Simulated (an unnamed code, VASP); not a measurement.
# Cross-check of GaN between VASP and the unnamed code, part 2 of 2

Wanted: the spread between two codes on one cell, functional and k mesh. The cell is taken from a series of runs on this material, whose earlier steps may have relaxed, scaled, displaced or heated it; both programs get it as it stands.

VASP 6.6.1 and the unnamed code.

So far: The structure; VASP: zone-centre phonons, PBE.

## Step 3: unnamed code: zone-centre phonons, PBE

Level of this step: the unnamed code beside VASP: Kohn-Sham DFT, plane waves, PBE (unnamed code).

The unnamed code runs on its PAW soft_1 files.

The same cell, functional and mesh now go to the unnamed code, which takes its cutoff from its data sets.

input.yaml

```yaml
crystal:
  lattice:
    - [0.0, 2.2516699689, 2.2976966101]
    - [2.2516699689, 0.0, 2.2976966101]
    - [2.2516699689, 2.2516699689, 0.0]
  atoms:
    - { symbol: "N", position: [0.25, 0.25, 0.25] }
    - { symbol: Ga, position: [0.0, 0.0, 0.0] }
kpoints:
  mp_grid: { grid: [16, 16, 16] }
hamiltonian:
  xc: pbe
  pseudopotentials: { kind: paw, paw: { folder: soft_1 } }
scf:
  occupations: { method: fixed }
output:
  eigenvalues: true
phonons:
  method: dfpt
  dielectric: true
  rigid_motions: translations
```

Run with:

```sh
> dft run input.yaml --threads 4 --pin off --max-ram 10240MiB --backend cpu --events-out ev --progress --plain --runs-dir out
```

Numbers of over 12 decimals in the logs are rounded to 6 here.

The program printed:

```text
Engine: dft, aarch64-unknown-linux-gnu
Pseudopotentials: kind: paw
Pseudopotential: N, paw, valence charge 5, recommended cutoff 420 eV (normal), soft_1/N.paw
Pseudopotential: Ga, paw, valence charge 13, recommended cutoff 420 eV (normal), soft_1/Ga.paw
Functional definition: PBE
  parameter kappa = 0.804
  parameter beta = 0.066725
  exchange = pbe_x(kappa = kappa, mu = beta*pi^2/3)
  correlation = pbe_c(beta = beta)
Crystal: 2 atoms, lattice volume = 23.299 Å³
Basis set: ecut = 420 eV, 459 PW (Γ), exchange–correlation on 48×48×48 points (8 copies of the dense FFT grid, shifted against one another)
Bands: 13, of which v1, the nominal top of the filled ones, is band 9 counted from 1 (8 counted from 0)
Symmetry: 8 space group operations
k-points: 2052 of 4096 (irreducible under 1 space group operation, time reversal used)
Non-local potential: N, projectors of the file, l = 0: 2, l = 1: 2, l = 2: 1
Non-local potential: Ga, projectors of the file, l = 0: 2, l = 1: 2, l = 2: 3, l = 3: 1
PAW form: soft (Blöchl's): semilocal exchange-correlation on the pseudo side does not see the compensation charge
PAW one-centre angular grid: N, 110 points (default); XC on 64 Gauss nodes
PAW one-centre angular grid: Ga, 590 points (default); XC on 64 Gauss nodes
Initial density: superposition of atomic densities (chi_scale 0.1, normalization cell, long waves kept (reshape's long-wave potential 0.00 eV rms))
Initial wavefunctions: pseudopotential atomic-orbital guess
Functional: x = pbe(κ = 0.804, μ = 0.219515), c = pbe(β = 0.066725)
SCF iter   1: F=—  HF=-4168.563945 eV  |F-HF|=—  |Δ(HF+E_count)|=         —  Δρ=1.09e-1  dr2=2.44e0  ethr=3.10e-3  ⟨swp⟩=4.0  Hψ=117537  notcnv=0  defer=3518
preconditioner: auto → none  [insulator: Δε(μ)=2.402 eV  Ē_g=18.970 eV  n_scr=8 (ndim 8)  ℏωp=32.6 eV  f_vac=0.000  ε∞_Penn≈4.0]
SCF iter   2: F=—  HF=-4168.040376 eV  |F-HF|=—  |Δ(HF+E_count)|=   5.24e-1  Δρ=6.10e-2  dr2=5.41e-1  ethr=3.10e-3  ⟨swp⟩=2.1  Hψ=67807  notcnv=0  defer=536
SCF iter   3: F=—  HF=-4167.915194 eV  |F-HF|=—  |Δ(HF+E_count)|=   1.25e-1  Δρ=2.02e-2  dr2=4.73e-2  ethr=3.01e-3  ⟨swp⟩=2.0  Hψ=37486  notcnv=0  defer=4102
SCF iter   4: F=—  HF=-4167.912104 eV  |F-HF|=—  |Δ(HF+E_count)|=   3.09e-3  Δρ=7.98e-3  dr2=6.63e-3  ethr=2.63e-4  ⟨swp⟩=2.0  Hψ=53647  notcnv=0  defer=4102
SCF iter   5: F=—  HF=-4167.909258 eV  |F-HF|=—  |Δ(HF+E_count)|=   2.85e-3  Δρ=8.23e-4  dr2=7.06e-5  ethr=3.68e-5  ⟨swp⟩=2.0  Hψ=48411  notcnv=0  defer=4103
SCF iter   6: F=—  HF=-4167.909294 eV  |F-HF|=—  |Δ(HF+E_count)|=   3.66e-5  Δρ=2.29e-4  dr2=6.55e-6  ethr=3.92e-7  ⟨swp⟩=2.0  Hψ=48769  notcnv=0  defer=4101
SCF iter   7: F=—  HF=-4167.909294 eV  |F-HF|=—  |Δ(HF+E_count)|=   5.03e-7  Δρ=2.13e-5  dr2=5.04e-8  ethr=3.64e-8  ⟨swp⟩=3.0  Hψ=45310  notcnv=0
SCF iter   8: F=—  HF=-4167.909294 eV  |F-HF|=—  |Δ(HF+E_count)|=   3.83e-8  Δρ=7.46e-7  dr2=1.20e-10  ethr=2.80e-10  ⟨swp⟩=3.0  Hψ=45144  notcnv=0
SCF iter   9: F=-4167.909294 eV  HF=-4167.909294 eV  |F-HF|=9.09e-13  |Δ(HF+E_count)|=  1.09e-11  Δρ=3.48e-8  dr2=2.65e-13  ethr=1.00e-12  ⟨swp⟩=5.5  Hψ=123409  notcnv=0
SCF 1 converged in 9 iterations: F = -4167.909294 eV  dr2 = 2.65e-13
  greatest PAW one-centre occupation: 0.995 electrons in one spin orbital (limit 2), on the Ga atom at site 1 (counted from 0), in its partial waves of l = 2
NSCF: frozen V_eff on 3 k-points
DFPT response loops at Γ: preconditioner auto → none (the input reference at scf.mixing.eps_inf says where Resta's filter doesn't serve); β = 0.50; Broyden in place of MSR1
── the response to a field inside a basis, on 16×16×16 k-points: an SCF that follows is theirs, and a resumed run solves both again ──
Bands: 10, of which v1, the nominal top of the filled ones, is band 9 counted from 1 (8 counted from 0)
k-points: 1088 of 4096 (irreducible under 2 space group operations, time reversal used)
Initial density: handed on by an earlier stage of this run
Initial wavefunctions: pseudopotential atomic-orbital guess (no wavefunctions were taken with the density)
Eigensolver: Dense (1088 Hₖ)
SCF iter   1: F=—  HF=-4167.910775 eV  |F-HF|=—  |Δ(HF+E_count)|=         —  Δρ=4.22e-4  dr2=1.15e-5  ethr=1.00e-1
preconditioner: auto → none  [insulator: Δε(μ)=1.716 eV  Ē_g=15.133 eV  n_scr=8 (ndim 8)  ℏωp=32.6 eV  f_vac=0.002  ε∞_Penn≈5.7]
SCF iter   2: F=—  HF=-4167.910778 eV  |F-HF|=—  |Δ(HF+E_count)|=   2.38e-6  Δρ=2.82e-4  dr2=6.73e-6  ethr=6.36e-8
SCF iter   3: F=—  HF=-4167.910781 eV  |F-HF|=—  |Δ(HF+E_count)|=   3.27e-6  Δρ=9.61e-5  dr2=2.16e-6  ethr=3.74e-8
SCF iter   4: F=-4167.910780 eV  HF=-4167.910780 eV  |F-HF|=3.86e-8  |Δ(HF+E_count)|=   1.38e-6  Δρ=1.95e-5  dr2=6.46e-8  ethr=1.20e-8
SCF 1 converged in 4 iterations: F = -4167.910780 eV  dr2 = 6.46e-8
DFPT response loops at Γ: mixed as the last ones told, above
SCF converged after 9 iterations
Free energy (F): -4167.909294 eV
Harris-Foulkes:  -4167.909294 eV  (|F-HF|=9.09e-13)
Internal energy: -4167.909294 eV  (E = F + TS)
E sigma→0 (E₀):  -4167.909294 eV
Fermi energy:    9.402554 eV
--- Per-component energies (eV) ---
  E_band       = -10.106658
  E_kinetic    = 240.098891
  E_local      = -1428.226533  (includes V_loc(G=0)·N_el)
  E_nonlocal   = -54.800876
  E_hartree    = 899.653375
  E_xc         = -122.098022
  E_vxc        = -130.642185  (∫ρ·V_xc dr)
  E_paw        = -2124.424999  (= ΣΔE_a)
  E_vpaw       = -435.843483  (= ΣTr[D̂ρ^β])
  E_aug_tail   = 0.000782  (compensation charges beyond the density's cutoff)
  E_ewald      = -1578.111912
  E_smearing   = -0.000000  (= −TS)
  E_closure    = -0.000000  (closes the sum)
  Σ components = -4167.909294   (vs F -4167.909294, Δ=0.00e0)
--- Band table (eV; the first three rows and the last of 2052) ---
  k-point 0: bands = [... 5 lower, -3.8003, 9.3064, 9.4026, 9.4026, 10.9739, 19.5613, 19.5613, 19.6161]
  k-point 1: bands = [... 5 lower, -3.8009, 8.8372, 9.2979, 9.3625, 11.4129, 19.3511, 19.6329, 19.6680]
  k-point 2: bands = [... 5 lower, -3.8011, 7.8383, 9.1739, 9.2515, 12.1393, 18.8592, 19.8133, 19.8161]
  k-point 2051: bands = [... 5 lower, -2.5358, 2.4555, 8.3495, 8.5009, 13.8773, 18.0067, 19.5128, 19.7943]
--- Phonons (Γ-DFPT): 4 representative perturbations + reference, on 2052 of 4096 k-points (Σ response iterations 12) ---
  k mesh reduced under 1 symmetry operation, with k and −k counted as one. Each operation leaves every solved perturbation unchanged. A smaller set is not considered because the run solves the response to a homogeneous field
  ASR residual: 8.100e-6 → 0.000e0 eV/Å²; symmetrization residual: 1.014e-6 eV/Å²
  ASR residual per site (eV/Å²): 5.28e-6 8.10e-6
  Γ frequencies (cm⁻¹): 0.00 0.00 0.00 521.47 521.47 527.09
  ε∞ (high-frequency dielectric tensor):
        6.069830     0.000000     0.000000
        0.000000     6.069830     0.000000
        0.000000     0.000000     6.101870
  ε⁰ (static dielectric tensor: ions relaxed, cell fixed):
       10.807637    -0.000000    -0.000000
       -0.000000    10.807637     0.000000
       -0.000000     0.000000    10.881880
  ε⁰ − ε∞ (ionic part):
        4.737807    -0.000000    -0.000000
       -0.000000     4.737807     0.000000
       -0.000000     0.000000     4.780010
  softest optical mode at Γ: 521.47 cm⁻¹; the repairs (sum rule, projections) moved no ω² at Γ by more than (0.47 cm⁻¹)²
  Born effective charges Z* (e; rows j = field, columns β = displacement):
    site 0:
        -2.66745    0.00000    0.00000
         0.00000   -2.66745   -0.00000
         0.00000   -0.00000   -2.70819
    site 1:
         2.66745    0.00000   -0.00000
         0.00000    2.66745    0.00000
         0.00000    0.00000    2.70819
  Z* charge neutrality: 7.397e-4 e pre-enforcement
  solved inside a basis spanned on kpoints, on 16×16×16 k-points, its susceptibility summed on 20×20×20: ε∞ is read to err by 1.6e-2, Z* by 1.4e-2 e (field_mesh: kpoints solves on kpoints); Z* is corrected for what the basis lacks
  optical modes at Γ without the LO–TO term, one row a degenerate level:
      ω (cm⁻¹)  modes    IR ((D/Å)²/amu)
        521.47      2            28.1477
        527.09      1            14.5070
  optical modes at Γ + LO–TO along q̂ = [1.0000, 0.0000, 0.0000]:
      ω (cm⁻¹)  modes    IR ((D/Å)²/amu)
        521.47      1            14.0739
        527.09      1            14.5070
        695.84      1            14.0739
  optical modes at Γ + LO–TO along q̂ = [0.0000, 1.0000, 0.0000]:
      ω (cm⁻¹)  modes    IR ((D/Å)²/amu)
        521.47      1            14.0739
        527.09      1            14.5070
        695.84      1            14.0739
  optical modes at Γ + LO–TO along q̂ = [0.0000, 0.0000, 1.0000]:
      ω (cm⁻¹)  modes    IR ((D/Å)²/amu)
        521.47      2            28.1477
        703.90      1            14.5070
```

Run time: 2.2 min. Hardware: 4 threads of Arm Neoverse V2, shared host; peak memory 2.7 GiB.

In the SCF lines HF is the Harris–Foulkes energy and dr2 the Hartree energy of the density residual, in eV; the loop may stop once dr2 is under the threshold and the program's other checks hold. Hψ counts applications of the Hamiltonian.

## Step 4: Side by side

Known differences besides the potentials themselves: fixed occupations in the unnamed code, narrow Gaussian smearing in VASP; VASP's response is taken on the typed mesh, the unnamed code refines its own for the field response alone; the cutoff is 420 eV in the unnamed code and 600 eV in VASP; VASP's log repeats an internal error in its field response. Total energies have different zeros and are not compared.

Both answers:

```tsv
quantity	unnamed code	VASP	difference
ε∞ xx	6.07	6.03	+0.69 %
ε∞ yy	6.07	6.03	+0.69 %
ε∞ zz	6.10	6.06	+0.77 %
Born charge of N1 (mean of the diagonal) (e)	-2.68	-2.68	0.00
Born charge of Ga2 (mean of the diagonal) (e)	2.68	2.68	0.00
optical mode 1 to 2 (cm⁻¹)	521.5	518.5	+0.57 %
optical mode 3 (cm⁻¹)	527.1	524.0	+0.59 %
```

Modes are paired by rising frequency, not by their patterns, so a pair may set unlike modes beside each other; they are those without the splitting of longitudinal modes.

## Step 5: Results

| Property | Result |
| --- | --- |
| r.m.s. difference of the optical zone-centre modes, each program's sorted by frequency (zone-centre phonons, PBE) | 3.0 cm⁻¹ |
| difference in ε∞ zz (zone-centre phonons, PBE) | +0.8 % |

What this shows: The r.m.s. difference of the optical zone-centre modes, each program's sorted by frequency is 3.0 cm⁻¹ (zone-centre phonons, PBE). Among the rows given in per cent, the largest difference of the zone-centre phonons, PBE pair is in ε∞ zz, +0.8 %. How closely two codes agree says nothing of how well the functional describes the real material.

[Lines on the potential files, build, host, timing and source positions are cut from VASP's logs without a mark.]

[Logs are printed without paths, hosts, clocks, repeated set-up lines and the standing remarks that a program may print on its own settings, such as how far it seeks lower states.]

[Hosts, paths, dates, database ids (printed as entryN), source tags and the programs' standing remarks are cut or masked in the printed files.]

[VASP runs that did not converge can be left out without a line of their own.]
